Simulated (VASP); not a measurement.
# Mg (P6_3/mmc) in VASP: vibrations by perturbation theory with LDA

Aim: the vibrations by perturbation theory of Mg with LDA.

Everything below comes from runs of VASP 6.6.1. Logs are shortened: lines on timing, memory, paths and dates and some standing lists are left out, and cuts for length are marked.

### 1 The cell of the first run

It takes space group P6_3/mmc (No. 194, hexagonal). The conventional cell has a = 3.137 Å, b = 3.137 Å, c = 5.070 Å, α = 90.00°, β = 90.00°, γ = 120.00°. Mg (site symmetry -6m2) has 12 Mg at 3.12 to 3.14 Å within 4.1 Å.

### 2 Vibrations by perturbation theory, LDA

Contents of INCAR:

```
  ALGO = Normal
  EDIFF = 1E-8
  ENCUT = 520
  GGA = CA
  IBRION = 8
  ISIF = 2
  ISMEAR = 1
  LASPH = True
  LCHARG = False
  LREAL = False
  LWAVE = False
  NBANDS = 9
  NELM = 100
  NSW = 1
  PREC = Accurate
  SIGMA = 0.2
```

Contents of KPOINTS:

```
k-points
0
Gamma
  18 18 10
```

Contents of POSCAR:

```
Mg
1.0
    3.1371025022      0.0000000000      0.0000000000
   -1.5685512511      2.7168104612      0.0000000000
    0.0000000000      0.0000000000      5.0704737166
Mg
2
Direct
    0.3333333333      0.6666666667      0.2500000000
    0.6666666667      0.3333333333      0.7500000000
```

Potentials or basis: VASP PAW LDA potentials, release 64 (Mg).

Command:

```bash
$ cat potpaw_LDA.64/Mg/POTCAR > POTCAR
$ mpirun -np 1 vasp_std > vasp.out
```

OUTCAR:

```text
EDIFF = 1E-8
   ENCUT = 520
   GGA = CA
   IBRION = 8
   ISIF = 2
   ISMEAR = 1
   LASPH = True
   LREAL = False
   NELM = 100
   NSW = 1
   PREC = Accurate

 ion  position               nearest neighbor table
   1  0.333  0.667  0.250-   2 3.12   2 3.12   2 3.12   2 3.12   2 3.12   2 3.12
   2  0.667  0.333  0.750-   1 3.12   1 3.12   1 3.12   1 3.12   1 3.12   1 3.12

  LATTYP: Found a hexagonal cell.
 ALAT       =     3.1371025022
 C/A-ratio  =     1.6162920125

  Lattice vectors:

 A1 = (   3.1371025022,   0.0000000000,   0.0000000000)
 A2 = (  -1.5685512511,   2.7168104612,   0.0000000000)
 A3 = (   0.0000000000,   0.0000000000,   5.0704737166)

Analysis of symmetry for initial positions (statically):
=====================================================================
 Subroutine PRICEL returns:
 Original cell was already a primitive cell.

 Routine SETGRP: Setting up the symmetry group for a
 hexagonal supercell.

 Subroutine GETGRP returns: Found 24 space group operations
 (whereof 12 operations were pure point group operations)
 out of a pool of 24 trial point group operations.

The static configuration has the point symmetry D_3d.
 The point group associated with its full space group is D_6h.

Analysis of symmetry for dynamics (positions and initial velocities):
=====================================================================
 Subroutine PRICEL returns:
 Original cell was already a primitive cell.

 Routine SETGRP: Setting up the symmetry group for a
 hexagonal supercell.

 Subroutine GETGRP returns: Found 24 space group operations
 (whereof 12 operations were pure point group operations)
 out of a pool of 24 trial point group operations.

The dynamic configuration has the point symmetry D_3d.
 The point group associated with its full space group is D_6h.

 Subroutine INISYM returns: Found 24 space group operations
 (whereof 12 operations are pure point group operations),
 and found     1 'primitive' translations

----------------------------------------------------------------------------------------

[... 452 lines left out ...]
  energy-cutoff  :      520.00
  volume of cell :       43.22
      direct lattice vectors                 reciprocal lattice vectors
     3.137102502  0.000000000  0.000000000     0.318765485  0.184039338  0.000000000
    -1.568551251  2.716810461  0.000000000     0.000000000  0.368078677  0.000000000
     0.000000000  0.000000000  5.070473717     0.000000000  0.000000000  0.197220231

 POSITION                                       TOTAL-FORCE (eV/Angst)
 -----------------------------------------------------------------------------------
     -0.00000      1.81121      1.26762        -0.000000      0.000000      0.000000
      1.56855      0.90560      3.80286         0.000000     -0.000000      0.000000
 -----------------------------------------------------------------------------------
    total drift:                               -0.000000      0.000000     -0.000000

  FREE ENERGIE OF THE ION-ELECTRON SYSTEM (eV)
  ---------------------------------------------------
  free  energy   TOTEN  =        -3.6205144054 eV

  energy  without entropy=       -3.6195735705  energy(sigma->0) =       -3.62020079

[... ionic steps 2 to 3 ...]

--------------------------------------- Ionic step        4  -------------------------------------------

------------------------ aborting loop because EDIFF is reached ----------------------------------------

[... ionic steps 5 to 5 ...]

--------------------------------------- Ionic step        6  -------------------------------------------

 Free energy of the ion-electron system (eV)
  ---------------------------------------------------
  ---------------------------------------------------
  free energy    TOTEN  =        -0.00416751 eV

  energy without entropy =       -0.00416751

------------------------ aborting loop because EDIFF is reached ----------------------------------------

 INTERNAL STRAIN TENSOR  FOR ION    1  DIRECTION 3   (eV/Angst):
 -----------------------------------------------------------------------------
     0.00306 -0.00000 -0.00000
     0.00000  0.00306  0.00000
     0.00000  0.00000 -0.00717

 INTERNAL STRAIN TENSOR FOR ION    2 for displacements in x,y,z  (eV/Angst):
          X           Y           Z          XY          YZ          ZX
  --------------------------------------------------------------------------------
  x     0.00000     0.00000     0.00000     0.86825     0.00000     0.00000
  y     0.86825    -0.86825     0.00000     0.00000     0.00000     0.00000
  z     0.00000    -0.00000     0.00000     0.00000     0.00000     0.00000

 SECOND DERIVATIVES (NOT SYMMETRIZED)
 ------------------------------------
               1X          1Y          1Z          2X          2Y          2Z
  1X    -0.763183    0.000000    0.000000    0.763183    0.000000    0.000000
  1Y     0.000000   -0.763183    0.000000   -0.000000    0.763183    0.000000
  1Z     0.000000    0.000000   -3.017717    0.000000    0.000000    3.017717
  2X     0.763183    0.000000    0.000000   -0.763183    0.000000    0.000000
  2Y    -0.000000    0.763183    0.000000    0.000000   -0.763183    0.000000
  2Z     0.000000    0.000000    3.017717    0.000000    0.000000   -3.017717

 Eigenvectors and eigenvalues of the dynamical matrix
 ----------------------------------------------------

   1 f  =    7.790354 THz    48.948237 2PiTHz  259.858235 cm-1    32.218300 meV
             X         Y         Z           dx          dy          dz
     -0.000000  1.811207  1.267618     0.000000    0.000000   -0.707107
      1.568551  0.905603  3.802855     0.000000    0.000000    0.707107
[... 21 lines left out ...]
   6 f  =    0.000000 THz     0.000000 2PiTHz    0.000000 cm-1     0.000000 meV
             X         Y         Z           dx          dy          dz
     -0.000000  1.811207  1.267618     0.000000    0.000000    0.707107
      1.568551  0.905603  3.802855     0.000000    0.000000    0.707107

--------------------------------------------------------------------------------------------------------

 ELASTIC MODULI CONTR FROM IONIC RELAXATION (kBar)
 Direction    XX          YY          ZZ          XY          YZ          ZX
 --------------------------------------------------------------------------------
 XX         -36.6213     36.6213      0.0000     -0.0000      0.0000      0.0000
 YY          36.6213    -36.6213      0.0000      0.0000      0.0000     -0.0000
 ZZ           0.0000      0.0000      0.0000      0.0000      0.0000      0.0000
 XY          -0.0000      0.0000      0.0000    -36.6213      0.0000      0.0000
 YZ           0.0000      0.0000      0.0000      0.0000      0.0000      0.0000
 ZX           0.0000     -0.0000      0.0000      0.0000      0.0000     -0.0000
 --------------------------------------------------------------------------------
```

stdout:

```text
POSCAR found type information on POSCAR Mg
 POSCAR found :  1 types and       2 ions
 scaLAPACK will be used
 LDA part: xc-table for (Slater(with rela. corr.)+CA(PZ))
 , standard interpolation
 POSCAR, INCAR and KPOINTS ok, starting setup
 FFT: planning ... GRIDC
 FFT: planning ... GRID_SOFT
 FFT: planning ... GRID
 WAVECAR not read
 entering main loop
 Linear response reoptimize wavefunctions to high precision
 Linear response DOF=           2
 Linear response progress:
 first order change of Fermi-energy   0.18514E-06
 force on displaced ion       1 direction 1 :  -0.763   0.000   0.000
 Linear response progress:
 first order change of Fermi-energy  -0.62711E-05
 force on displaced ion       1 direction 3 :  -0.000  -0.000  -3.018
 Linear response finished
```

It took 3.2 min on 1 thread of Intel Xeon Platinum 8488C (Sapphire Rapids), shared host; peak memory 0.8 GiB.

Results:

| Property | Result |
| --- | --- |
| Highest phonon frequency at Γ | 260 cm⁻¹ |

Phonon frequencies in cm⁻¹ (negative: imaginary):
```csv
q point,frequencies
"(0.000, 0.000, 0.000)",0 0 0 131 131 260
```
